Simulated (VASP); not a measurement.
CuAu (L1_0): the lattice constant a from VASP (plane waves, PAW) at several levels of theory. Static lattice. The measured value holds thermal and zero-point effects that the static calculation lacks.

```csv
level,lattice constant a (Å),error against measurement
LDA,2.761,-1.4 %
PBE,2.831,+1.1 %
PBEsol,2.782,-0.6 %
SCAN,2.776,-0.9 %
```

Measured: 2.800 Å (as given by Niraj K. Nepal et al., Physical Review B (2019), arXiv:1905.09348).

The cell of the LDA run:

```
AuCu
1.0
    2.76136     0.00000     0.00000
    0.00000     2.76136     0.00000
    0.00000     0.00000     3.63146
Cu Au
1 1
Direct
  0.00000   0.00000   0.00000
  0.50000   0.50000   0.50000
```

Only levels that ran to the end are used. Left out are those held back, those with too coarse a band path, GW runs whose mesh misses a band edge, hybrids' fits of cells that aren't cubic and levels without matching references; a question may draw on a part of the rest.

The compound is CuAu in the L1_0 structure.
